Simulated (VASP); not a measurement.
# ZrBr in VASP: electric field gradients with r2SCAN

Aim: the electric field gradients of ZrBr with r2SCAN.

Everything below comes from runs of VASP 6.6.1. Logs are shortened: lines on timing, memory, paths and dates and some standing lists are left out, and cuts for length are marked.

## Step 1: The cell of the first run

The cell holds a slab with vacuum, 4 atoms: a = 3.454 Å, b = 3.454 Å, c = 21.341 Å, α = 90.00°, β = 90.00°, γ = 120.00°.

## Step 2: Electric field gradients, r2SCAN

Input file POSCAR:

```
ZrBr
1.0
    3.4543871541      0.0000000000      0.0000000000
   -1.7271935770      2.9915870299      0.0000000000
    0.0000000000      0.0000000000     21.3413005470
Br Zr
2 2
Direct
    0.3333333333      0.6666666667      0.6482356806
    0.6666666667      0.3333333333      0.3517643194
    0.6666666667      0.3333333333      0.5576611219
    0.3333333333      0.6666666667      0.4423388781
```

Input file INCAR.step1:

```
SYSTEM = ZrBr
  PREC = Accurate
  ENCUT = 520
  ISMEAR = -1
  SIGMA = 0.05
  LREAL = .False.
  LASPH = .True.
  NELM = 80
  NBANDS = 27
  GGA = PE
  ALGO = Normal
  EDIFF = 1E-4
  LWAVE = .True.
  LCHARG = .False.
```

Input file INCAR.step2:

```
SYSTEM = ZrBr
  PREC = Accurate
  ENCUT = 520
  EDIFF = 1E-8
  ISMEAR = -1
  SIGMA = 0.05
  LREAL = .False.
  LASPH = .True.
  NELM = 80
  ALGO = Normal
  ISIF = 2
  LWAVE = .False.
  LCHARG = .False.
  METAGGA = R2SCAN
  LMIXTAU = .True.
  LEFG = .True.
  NBANDS = 27
  ISTART = 1
```

Input file KPOINTS:

```
Automatic mesh
0
Gamma
  12 12 1
  0 0 0
```

Potentials or basis: VASP PAW PBE potentials, release 64 (Br, Zr_sv).

Launch:

```
> cat potpaw_PBE.64/Br/POTCAR potpaw_PBE.64/Zr_sv/POTCAR > POTCAR
> cp INCAR.step1 INCAR
> mpirun -np 1 vasp_std > vasp.out
> cp INCAR.step2 INCAR
> mpirun -np 1 vasp_std > vasp.out
```

OUTCAR:

```text
SYSTEM = ZrBr
   PREC = Accurate
   ENCUT = 520
   EDIFF = 1E-8
   ISMEAR = -1
   LREAL = .False.
   LASPH = .True.
   NELM = 80
   ISIF = 2
   METAGGA = R2SCAN
   ISTART = 1

 ion  position               nearest neighbor table
   1  0.333  0.667  0.648-   3 2.78   3 2.78   3 2.78
   2  0.667  0.333  0.352-   4 2.78   4 2.78   4 2.78
   3  0.667  0.333  0.558-   1 2.78   1 2.78   1 2.78   4 3.17   4 3.17   4 3.17
   4  0.333  0.667  0.442-   2 2.78   2 2.78   2 2.78   3 3.17   3 3.17   3 3.17

  LATTYP: Found a hexagonal cell.
 ALAT       =     3.4543871541
 C/A-ratio  =     6.1780279960

  Lattice vectors:

 A1 = (   3.4543871541,   0.0000000000,   0.0000000000)
 A2 = (  -1.7271935770,   2.9915870299,   0.0000000000)
 A3 = (   0.0000000000,   0.0000000000,  21.3413005470)

Analysis of symmetry for initial positions (statically):
=====================================================================
 Subroutine PRICEL returns:
 Original cell was already a primitive cell.

 Routine SETGRP: Setting up the symmetry group for a
 hexagonal supercell.

 Subroutine GETGRP returns: Found 12 space group operations
 (whereof 12 operations were pure point group operations)
 out of a pool of 24 trial point group operations.

The static configuration has the point symmetry D_3d.

Analysis of symmetry for dynamics (positions and initial velocities):
=====================================================================
 Subroutine PRICEL returns:
 Original cell was already a primitive cell.

 Routine SETGRP: Setting up the symmetry group for a
 hexagonal supercell.

 Subroutine GETGRP returns: Found 12 space group operations
 (whereof 12 operations were pure point group operations)
 out of a pool of 24 trial point group operations.

The dynamic configuration has the point symmetry D_3d.

 Subroutine INISYM returns: Found 12 space group operations
 (whereof 12 operations are pure point group operations),
 and found     1 'primitive' translations

----------------------------------------------------------------------------------------

[... 132 lines left out ...]
  ext. energy  EPLUGINS =         0.00000000
  ---------------------------------------------------
  free energy    TOTEN  =       -76.36686004 eV

  energy without entropy =      -76.34585861  energy(sigma->0) =      -76.35635932

 E-fermi :   0.6185     XC(G=0):  -5.0319

 val. band max:        0.6150171253   @ k =   0.1667   0.0833   0.0000
 cond. band min:       0.6233780066   @ k =   0.2500  -0.0000   0.0000
 fundamental gap:      0.0083608813
 Fermi energy:         0.6185161172

 k-point     1 :       0.0000    0.0000    0.0000
  band No.  band energies     occupation
      1     -50.4702      2.00000
      2     -50.3886      2.00000
      3     -28.0626      2.00000
      4     -27.6013      2.00000
      5     -27.6013      2.00000
      6     -27.6003      2.00000
[... 559 lines left out ...]
     26       4.0135      0.00000
     27       6.9364      0.00000

------------------------ aborting loop because EDIFF is reached ----------------------------------------

  FORCE on cell =-STRESS in cart. coord.  units (eV):
  Direction    XX          YY          ZZ          XY          YZ          ZX
  --------------------------------------------------------------------------------------
  -------------------------------------------------------------------------------------
  Total        0.0498317      0.0498317      0.2510264      0.0000000      0.0000000     -0.0000000
  in kB        0.3620115      0.3620115      1.8236287      0.0000000      0.0000000     -0.0000000
  external PRESSURE =       0.8492173 kB  Pullay stress =       0.0000000 kB

 VOLUME and BASIS-vectors are now :
 -----------------------------------------------------------------------------
  energy-cutoff  :      520.00
  volume of cell :      220.54
      direct lattice vectors                 reciprocal lattice vectors
     3.454387154  0.000000000  0.000000000     0.289486950  0.167135368  0.000000000
    -1.727193577  2.991587030  0.000000000     0.000000000  0.334270737  0.000000000
     0.000000000  0.000000000 21.341300547     0.000000000  0.000000000  0.046857500

 POSITION                                       TOTAL-FORCE (eV/Angst)
 -----------------------------------------------------------------------------------
     -0.00000      1.99439     13.83419         0.000000      0.000000      0.032488
      1.72719      0.99720      7.50711        -0.000000     -0.000000     -0.032488
      1.72719      0.99720     11.90121         0.000000     -0.000000      0.019731
     -0.00000      1.99439      9.44009        -0.000000      0.000000     -0.019731
 -----------------------------------------------------------------------------------
    total drift:                               -0.000000     -0.000000      0.000000

  FREE ENERGIE OF THE ION-ELECTRON SYSTEM (eV)
  ---------------------------------------------------
  free  energy   TOTEN  =       -76.3668600409 eV

  energy  without entropy=      -76.3458586062  energy(sigma->0) =      -76.35635932

 Electric field gradients (V/A^2)
---------------------------------------------------------------------
 ion       V_xx      V_yy      V_zz      V_xy      V_xz      V_yz
---------------------------------------------------------------------
   1     -28.909   -28.909    57.817    -0.000     0.000    -0.000
   2     -28.909   -28.909    57.817    -0.000     0.000    -0.000
   3      25.011    25.010   -50.021    -0.000    -0.000     0.000
   4      25.011    25.010   -50.021    -0.000    -0.000     0.000
---------------------------------------------------------------------

 Electric field gradients after diagonalization (V/A^2)
 (convention: |V_zz| > |V_xx| > |V_yy|)
----------------------------------------------------------------------
 ion       V_xx      V_yy      V_zz     asymmetry (V_yy - V_xx)/ V_zz
----------------------------------------------------------------------
   1     -28.909   -28.908    57.817       0.000
   2     -28.909   -28.908    57.817       0.000
   3      25.011    25.010   -50.021       0.000
   4      25.011    25.010   -50.021       0.000
----------------------------------------------------------------------

           NMR quadrupolar parameters

 Cq : quadrupolar parameter    Cq=e*Q*V_zz/h
 eta: asymmetry parameters     (V_yy - V_xx)/ V_zz
 Q  : nuclear electric quadrupole moment in mb (millibarn)
----------------------------------------------------------------------
 ion       Cq(MHz)       eta       Q (mb)
----------------------------------------------------------------------
   1       0.140       0.000       1.000
   2       0.140       0.000       1.000
   3      -0.121       0.000       1.000
   4      -0.121       0.000       1.000
----------------------------------------------------------------------
```

Wall time 14 min (1 thread of Intel Xeon Platinum 8259CL at 2.50GHz (Skylake/Cascade Lake), shared host); peak memory 0.43 GiB.

What came out:

```
Free energy                             : -76.3669 eV
Largest force                           : 0.032 eV/Å
Band gap on the k mesh                  : zero (bands 19 and 20 overlap by 0.64 eV)
Largest electric field gradient by atom : Br +57.8; Zr -50.0 V/Å²
```

Forces in eV/Å, atoms in the order of the input:
```
Br   0.000  0.000  0.032
Br   0.000  0.000 -0.032
Zr   0.000  0.000  0.020
Zr   0.000  0.000 -0.020
```

Electric field gradients, principal values (V/Å²):
```
atom    least   middle  greatest (by size)
1 Br  -28.908  -28.909              57.817
2 Br  -28.908  -28.909              57.817
3 Zr   25.010   25.011             -50.021
4 Zr   25.010   25.011             -50.021
```

Caveat: there is no dipole correction, which matters where the two faces differ; without QUAD_EFG the Cq values of the log hold for a quadrupole moment of 1 mb, not for the nuclei; the PAW data sets were made with another functional, which shifts forces and pressure a little.
